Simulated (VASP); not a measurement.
# FeSi with SCAN: from relaxation to properties, part 9 of 10

How well does SCAN reproduce what experiment finds for FeSi? The cell is relaxed first, and properties follow on it. Left out of this account: 1 further run (phonons: its modes failed a check). The start is a computed cell from the Materials Project.

VASP 6.6.1, plane waves and PAW; the level of theory is named at each step.

Still holding for the runs below: The magnetic state follows from one typed start and may not be the lowest. The k-mesh is coarse for a metal.

So far. Step 24 (Field gradients at the nuclei (SCAN)): The largest gradient, -30.11 V/Å², sits on Si5 and like sites; the stable nuclei of Si have no quadrupole moment in their ground state, so NMR and NQR don't see it. Step 25 (A semilocal run for the hybrid's start): The run ends at a pressure of -0.36 GPa, with forces up to 0.040 eV/Å.

### 26. Band structure (HSE06)

This step: HSE06, spin-polarised from a ferromagnetic start; plane waves and PAW (Fe, Si) (VASP 6.6.1).

HSE06 mixes in a quarter of exact exchange at short range, at far higher cost; in semiconductors this cures much of the gap error, while metals seldom gain.

File INCAR:

```
SYSTEM = FeSi
PREC = Accurate
ENCUT = 400
EDIFF = 1E-06
NELM = 100
ISMEAR = 0
SIGMA = 0.05
LREAL = .FALSE.
ALGO = Normal
LHFCALC = .TRUE.
AEXX = 0.25
GGA = PE
HFSCREEN = 0.2
LASPH = .TRUE.
NBANDS = 39
ISPIN = 2
MAGMOM = 1.207 1.207 1.207 1.207 -0.087 -0.087 -0.087 -0.087
LMAXMIX = 4
PRECFOCK = Fast
LORBIT = 11
LWAVE = .FALSE.
LCHARG = .FALSE.
KPAR = 2
```

File POSCAR:

```
FeSi
1.0
    4.4148076307      0.0000000000      0.0000000000
    0.0000000000      4.4148076307      0.0000000000
    0.0000000000      0.0000000000      4.4148076307
Fe Si
4 4
Direct
    0.8598900321      0.6401099679      0.3598900321
    0.6401099679      0.3598900321      0.8598900321
    0.3598900321      0.8598900321      0.6401099679
    0.1401099679      0.1401099679      0.1401099679
    0.1551726265      0.3448273735      0.6551726265
    0.3448273735      0.6551726265      0.1551726265
    0.6551726265      0.1551726265      0.3448273735
    0.8448273735      0.8448273735      0.8448273735
```

File KPOINTS:

```
Automatic mesh
0
Gamma
3 3 3
0 0 0
```

File KPOINTS_OPT:

```
Line mode
6
Line-mode
Reciprocal
  0.00000000   0.00000000   0.00000000 GAMMA
  0.00000000   0.50000000   0.00000000 X

  0.00000000   0.50000000   0.00000000 X
  0.50000000   0.50000000   0.00000000 M

  0.50000000   0.50000000   0.00000000 M
  0.00000000   0.00000000   0.00000000 GAMMA

  0.00000000   0.00000000   0.00000000 GAMMA
  0.50000000   0.50000000   0.50000000 R

  0.50000000   0.50000000   0.50000000 R
  0.00000000   0.50000000   0.00000000 X

  0.50000000   0.50000000   0.00000000 M
  0.50000000   0.50000000   0.50000000 R
```

Potentials, in the order of the species: Fe and Si (PBE family, release 64).

The run starts from files that an earlier step left in the folder.

The run is started by

```console
mpirun -np 4 vasp_std
```

The log of the run:

```text
[banner, memory and clock lines left out]
running    4 mpi-ranks, on    1 nodes
 distrk:  each k-point on    2 cores,    2 groups
 distr:  one band on    1 cores,    2 groups

 POSCAR found type information on POSCAR FeSi
 POSCAR found :  2 types and       8 ions
 LDA part: xc-table for (Slater+PW92), standard interpolation
|                                                                             |
|           W    W    AA    RRRRR   N    N  II  N    N   GGGG   !!!           |
|           W    W   A  A   R    R  NN   N  II  NN   N  G    G  !!!           |
|           W    W  A    A  R    R  N N  N  II  N N  N  G       !!!           |
|           W WW W  AAAAAA  RRRRR   N  N N  II  N  N N  G  GGG   !            |
|           WW  WW  A    A  R   R   N   NN  II  N   NN  G    G                |
|           W    W  A    A  R    R  N    N  II  N    N   GGGG   !!!           |
|                                                                             |
|     The number of bands has been changed from the values supplied in        |
|     The orbitals not found in the WAVECAR file will be initialized with     |
|     random numbers, which is usually adequate. For correlated               |
|     calculations, however, you should redo the groundstate calculation.     |
|     I found NBANDS = 39. Now, NBANDS = 40.                                  |
|                                                                             |

 found WAVECAR, reading the header
  number of bands has changed, file:    39 present:    40
  trying to continue reading WAVECAR, but it might fail
 POSCAR, INCAR and KPOINTS ok, starting setup
 FFT: planning ... GRIDC
 FFT: planning ... GRID_SOFT
 FFT: planning ... GRID
 reading WAVECAR
 random initialization beyond band           39
 the WAVECAR file was read successfully
 initial charge from wavefunction
 entering main loop
       N       E                     dE             d eps       ncg     rms          rms(c)
DAV:   1    -0.712239817618E+02   -0.71224E+02   -0.19883E+00   728   0.141E+01    0.346E+00
DAV:   2    -0.713841019534E+02   -0.16012E+00   -0.38291E-01   728   0.601E+00    0.285E+00
DAV:   3    -0.714973718364E+02   -0.11327E+00   -0.11365E-01   912   0.391E+00    0.178E+00
DAV:   4    -0.715180863420E+02   -0.20715E-01   -0.37087E-02  1040   0.186E+00    0.124E+00
DAV:   5    -0.715232486951E+02   -0.51624E-02   -0.85762E-03  1024   0.846E-01    0.837E-01
DAV:   6    -0.715246534146E+02   -0.14047E-02   -0.23444E-03  1016   0.502E-01    0.540E-01
DAV:   7    -0.715250486731E+02   -0.39526E-03   -0.82949E-04  1072   0.251E-01    0.349E-01
DAV:   8    -0.715251849807E+02   -0.13631E-03   -0.28966E-04  1128   0.170E-01    0.223E-01
DAV:   9    -0.715252347014E+02   -0.49721E-04   -0.12393E-04  1152   0.111E-01    0.141E-01
DAV:  10    -0.715252583582E+02   -0.23657E-04   -0.50978E-05  1080   0.817E-02    0.902E-02
DAV:  11    -0.715252691631E+02   -0.10805E-04   -0.22941E-05   944   0.549E-02    0.576E-02
DAV:  12    -0.715252759496E+02   -0.67864E-05   -0.10748E-05   672   0.391E-02    0.369E-02
DAV:  13    -0.715252793812E+02   -0.34316E-05   -0.54934E-06   600   0.270E-02    0.241E-02
DAV:  14    -0.715252818709E+02   -0.24898E-05   -0.37912E-06   496   0.184E-02    0.159E-02
DAV:  15    -0.715252831272E+02   -0.12563E-05   -0.22587E-06   416   0.131E-02    0.106E-02
DAV:  16    -0.715252841300E+02   -0.10028E-05   -0.12487E-06   432   0.943E-03    0.724E-03
DAV:  17    -0.715252844854E+02   -0.35537E-06   -0.72890E-07   376   0.695E-03
   1 F= -.71525284E+02 E0= -.71525242E+02  d E =-.855272E-04  mag=     4.6673
 Start KPOINTS_OPT (optional k-point list driver)
k-point batch [1-4\36]
       N       E                     dE             ncg
DAV:   1     0.273506484875E+04    0.18425E+04      640
DAV:   2     0.116981119834E+04   -0.15653E+04      648
DAV:   3     0.105385656391E+04   -0.11595E+03      720
DAV:   4     0.104915427729E+04   -0.47023E+01      864
DAV:   5     0.104904095024E+04   -0.11333E+00      856
DAV:   6     0.104903781921E+04   -0.31310E-02      864
DAV:   7     0.104903768351E+04   -0.13570E-03      840
DAV:   8     0.104903767601E+04   -0.75050E-05      752
DAV:   9     0.104903767566E+04   -0.34872E-06      560
[...]
k-point batch [33-36\36]
       N       E                     dE             ncg
DAV:   1     0.269735512711E+04   -0.29918E+04      640
DAV:   2     0.114216681352E+04   -0.15552E+04      640
DAV:   3     0.102421461310E+04   -0.11795E+03      784
DAV:   4     0.101844863609E+04   -0.57660E+01      880
DAV:   5     0.101831962113E+04   -0.12901E+00      936
DAV:   6     0.101831684638E+04   -0.27748E-02      888
DAV:   7     0.101831675361E+04   -0.92768E-04      832
DAV:   8     0.101831674880E+04   -0.48075E-05      672
DAV:   9     0.101831674857E+04   -0.22995E-06      496
```

It took 9.6 min on 4 MPI ranks of Intel Xeon 6975P-C (Granite Rapids), shared host; peak memory 1.1 GiB; 38 min of CPU time.

OUTCAR, selected parts (step 26):

```text
   k-points           NKPTS =      4   k-points in BZ     NKDIM =     27   number of bands    NBANDS=     40

   NELECT =      48.0000    total number of electrons

  exchange ACFDT corr.  =         0.00000000  see jH, gK, PRB 81, 115126

 E-fermi :  10.3225

 spin component 1
 k-point     1 :       0.0000    0.0000    0.0000
  band No.  band energies     occupation
    ...
     23       8.0124      1.00000
     24       8.0124      1.00000
     25       9.0417      1.00000
     26       9.0417      1.00000
     27       9.0417      1.00000
     28      13.2275      0.00000
     29      13.2275      0.00000
     30      13.2275      0.00000
     31      13.5733      0.00000
     32      13.5733      0.00000
    ...

 k-point     2 :       0.3333    0.0000    0.0000
  band No.  band energies     occupation
    ...
     22       7.5613      1.00000
     23       7.9614      1.00000
     24       8.0059      1.00000
     25       8.6321      1.00000
     26       8.7864      1.00000
     27      10.8008      0.00000
     28      11.5199      0.00000
     29      11.7570      0.00000
     30      11.9676      0.00000
     31      13.5544      0.00000
    ...

 POSITION                                       TOTAL-FORCE (eV/Angst)
 -----------------------------------------------------------------------------------
      3.79625      2.82596      1.58885         0.137314     -0.137314      0.137314
      2.82596      1.58885      3.79625        -0.137314      0.137314      0.137314
      1.58885      3.79625      2.82596         0.137314      0.137314     -0.137314
      0.61856      0.61856      0.61856        -0.137314     -0.137314     -0.137314
      0.68506      1.52235      2.89246        -0.006944      0.006944     -0.006944
      1.52235      2.89246      0.68506         0.006944     -0.006944     -0.006944
      2.89246      0.68506      1.52235        -0.006944     -0.006944      0.006944
      3.72975      3.72975      3.72975         0.006944      0.006944      0.006944
 -----------------------------------------------------------------------------------
    total drift:                               -0.000004      0.000002      0.000000

  FREE ENERGIE OF THE ION-ELECTRON SYSTEM (eV)
  ---------------------------------------------------
  free  energy   TOTEN  =       -71.5252844854 eV

  energy  without entropy=      -71.5251989582  energy(sigma->0) =      -71.52524172

 magnetization (x)
# of ion       s       p       d       tot
------------------------------------------
    1       -0.008  -0.034   1.491   1.449
    2       -0.008  -0.034   1.491   1.449
    3       -0.008  -0.034   1.491   1.449
    4       -0.008  -0.034   1.491   1.449
    5       -0.030  -0.101   0.000  -0.131
    6       -0.030  -0.101   0.000  -0.131
    7       -0.030  -0.101   0.000  -0.131
    8       -0.030  -0.101   0.000  -0.131
--------------------------------------------------
tot         -0.150  -0.540   5.965   5.275

[... 8 parts as in an earlier step ...]

[... 9 further parts left out ...]
```

The k-mesh is coarse for exact exchange; levels may shift by about 0.1 eV on a finer one.

Numbers from this step:

```
bands                                             : 40
free energy (TOTEN)                               : -71.5253 eV
Fermi energy                                      : 10.32 eV
moment of the cell, from the last line of the log : 4.667 μB
```

Spin moment in the PAW sphere by atom:

| atom | spin moment in the PAW sphere (μB) |
| --- | --- |
| Fe1 | 1.45 |
| Fe2 | 1.45 |
| Fe3 | 1.45 |
| Fe4 | 1.45 |
| Si5 | -0.13 |
| Si6 | -0.13 |
| Si7 | -0.13 |
| Si8 | -0.13 |

Spin up. The electronic bands at the labelled points (eV, zero at the Fermi level; # counts the bands kept):

| point | #22 | #23 | #24 | #25 | #26 | #27 | #28 | #29 |
| --- | --- | --- | --- | --- | --- | --- | --- | --- |
| Γ | -2.31 | -1.28 | -1.28 | -1.28 | 2.91 | 2.91 | 2.91 | 3.25 |
| 0.60 of the way | -2.32 | -1.62 | -1.52 | 0.44 | 1.36 | 1.51 | 1.76 | 2.91 |
| X | -2.27 | -1.76 | -1.76 | 0.62 | 0.62 | 1.32 | 1.32 | 4.97 |
| 0.40 of the way | -2.29 | -1.72 | -1.72 | 0.51 | 0.51 | 2.22 | 2.22 | 3.61 |
| M | -2.76 | -0.97 | -0.97 | -0.08 | -0.08 | 2.27 | 2.27 | 2.77 |
| 0.60 of the way | -2.32 | -1.59 | -1.29 | 0.07 | 1.63 | 1.83 | 2.26 | 2.75 |
| Γ | -2.31 | -1.28 | -1.28 | -1.28 | 2.91 | 2.91 | 2.91 | 3.25 |
| 0.60 of the way | -2.43 | -2.11 | -1.51 | -0.53 | 0.63 | 2.35 | 3.97 | 4.06 |
| R | -2.70 | -1.52 | -1.52 | -1.52 | -1.52 | 6.25 | 6.25 | 6.25 |
| 0.40 of the way | -2.64 | -1.81 | -1.81 | -0.31 | -0.31 | 3.37 | 3.37 | 4.87 |
| X | -2.27 | -1.76 | -1.76 | 0.62 | 0.62 | 1.32 | 1.32 | 4.97 |
| jump to M | -2.76 | -0.97 | -0.97 | -0.08 | -0.08 | 2.27 | 2.27 | 2.77 |
| 0.40 of the way | -2.81 | -1.45 | -1.45 | -0.51 | -0.51 | 3.27 | 3.27 | 4.16 |
| R | -2.70 | -1.52 | -1.52 | -1.52 | -1.52 | 6.25 | 6.25 | 6.25 |

Of the projections kept (Fe, Si), the largest for each band there; the rest of the weight can lie on other orbitals:

| point | #22 | #23 | #24 | #25 | #26 | #27 | #28 | #29 |
| --- | --- | --- | --- | --- | --- | --- | --- | --- |
| Γ | Fe 0.95 | Fe 0.92 | Fe 0.92 | Fe 0.92 | Fe 0.54 | Fe 0.54 | Fe 0.54 | Fe 0.67 |
| X | Fe 0.97 | Fe 0.92 | Fe 0.92 | Fe 0.84 | Fe 0.84 | Fe 0.78 | Fe 0.78 | Fe 0.62 |
| M | Fe 0.98 | Fe 0.84 | Fe 0.84 | Fe 0.81 | Fe 0.81 | Fe 0.72 | Fe 0.72 | Fe 0.74 |
| Γ | Fe 0.95 | Fe 0.92 | Fe 0.92 | Fe 0.92 | Fe 0.54 | Fe 0.54 | Fe 0.54 | Fe 0.67 |
| R | Fe 0.99 | Fe 0.94 | Fe 0.94 | Fe 0.94 | Fe 0.94 | Si 0.76 | Si 0.76 | Si 0.76 |
| X | Fe 0.97 | Fe 0.92 | Fe 0.92 | Fe 0.84 | Fe 0.84 | Fe 0.78 | Fe 0.78 | Fe 0.62 |

Spin down. The electronic bands at the labelled points (eV, zero at the Fermi level; # counts the bands kept):

| point | #17 | #18 | #19 | #20 | #21 | #22 | #23 | #24 |
| --- | --- | --- | --- | --- | --- | --- | --- | --- |
| Γ | -2.40 | 0.22 | 0.22 | 0.22 | 0.97 | 0.97 | 2.48 | 2.48 |
| 0.60 of the way | -1.86 | -0.62 | -0.12 | 0.56 | 0.72 | 0.88 | 1.98 | 2.29 |
| X | -1.31 | -1.31 | 0.13 | 0.13 | 0.78 | 0.78 | 1.98 | 1.98 |
| 0.40 of the way | -1.24 | -1.24 | -0.12 | -0.12 | 0.68 | 0.68 | 2.07 | 2.07 |
| M | -1.04 | -1.04 | -0.99 | -0.99 | 0.51 | 0.51 | 2.27 | 2.27 |
| 0.60 of the way | -1.95 | -0.34 | -0.29 | 0.39 | 0.74 | 0.84 | 2.02 | 2.35 |
| Γ | -2.40 | 0.22 | 0.22 | 0.22 | 0.97 | 0.97 | 2.48 | 2.48 |
| 0.60 of the way | -1.50 | -0.64 | -0.61 | -0.02 | 0.19 | 0.52 | 2.02 | 2.13 |
| R | -0.85 | -0.85 | -0.20 | -0.20 | -0.20 | -0.20 | 2.17 | 2.17 |
| 0.40 of the way | -1.03 | -1.03 | -0.43 | -0.43 | 0.33 | 0.33 | 2.09 | 2.09 |
| X | -1.31 | -1.31 | 0.13 | 0.13 | 0.78 | 0.78 | 1.98 | 1.98 |
| jump to M | -1.04 | -1.04 | -0.99 | -0.99 | 0.51 | 0.51 | 2.27 | 2.27 |
| 0.40 of the way | -0.88 | -0.88 | -0.80 | -0.80 | 0.36 | 0.36 | 2.18 | 2.18 |
| R | -0.85 | -0.85 | -0.20 | -0.20 | -0.20 | -0.20 | 2.17 | 2.17 |

Of the projections kept (Fe, Si), the largest for each band there; the rest of the weight can lie on other orbitals:

| point | #17 | #18 | #19 | #20 | #21 | #22 | #23 | #24 |
| --- | --- | --- | --- | --- | --- | --- | --- | --- |
| Γ | Fe 0.93 | Fe 0.97 | Fe 0.97 | Fe 0.97 | Fe 1.00 | Fe 1.00 | Fe 0.95 | Fe 0.96 |
| X | Fe 0.98 | Fe 0.98 | Fe 0.99 | Fe 0.99 | Fe 0.98 | Fe 0.98 | Fe 0.97 | Fe 0.97 |
| M | Fe 0.95 | Fe 0.95 | Fe 0.98 | Fe 0.98 | Fe 0.98 | Fe 0.98 | Fe 0.96 | Fe 0.96 |
| Γ | Fe 0.93 | Fe 0.97 | Fe 0.97 | Fe 0.97 | Fe 1.00 | Fe 1.00 | Fe 0.95 | Fe 0.96 |
| R | Fe 0.99 | Fe 0.99 | Fe 0.97 | Fe 0.97 | Fe 0.97 | Fe 0.97 | Fe 0.94 | Fe 0.94 |
| X | Fe 0.98 | Fe 0.98 | Fe 0.99 | Fe 0.99 | Fe 0.98 | Fe 0.98 | Fe 0.97 | Fe 0.97 |

Force by atom:

| atom | x (eV/Å) | y (eV/Å) | z (eV/Å) | size |
| --- | --- | --- | --- | --- |
| Fe1 | 0.137 | -0.137 | 0.137 | 0.238 |
| Fe2 | -0.137 | 0.137 | 0.137 | 0.238 |
| Fe3 | 0.137 | 0.137 | -0.137 | 0.238 |
| Fe4 | -0.137 | -0.137 | -0.137 | 0.238 |
| Si5 | -0.007 | 0.007 | -0.007 | 0.012 |
| Si6 | 0.007 | -0.007 | -0.007 | 0.012 |
| Si7 | -0.007 | -0.007 | 0.007 | 0.012 |
| Si8 | 0.007 | 0.007 | 0.007 | 0.012 |

There is no gap at this level.

(Continued in part 10 of 10.)

[Lines on the potential files, build, host, timing and source positions are cut from VASP's logs without a mark.]

[Logs are printed without paths, hosts, clocks, repeated set-up lines and the standing remarks that a program may print on its own settings, such as how far it seeks lower states.]

[Hosts, paths, dates, database ids (printed as entryN), source tags and the programs' standing remarks are cut or masked in the printed files.]

[A measured line is paired with the nearest computed mode of its activity, which favours agreement.]

[In band tables of VASP the shares of atoms and orbitals are scaled to a sum of 1 inside the atoms' spheres.]
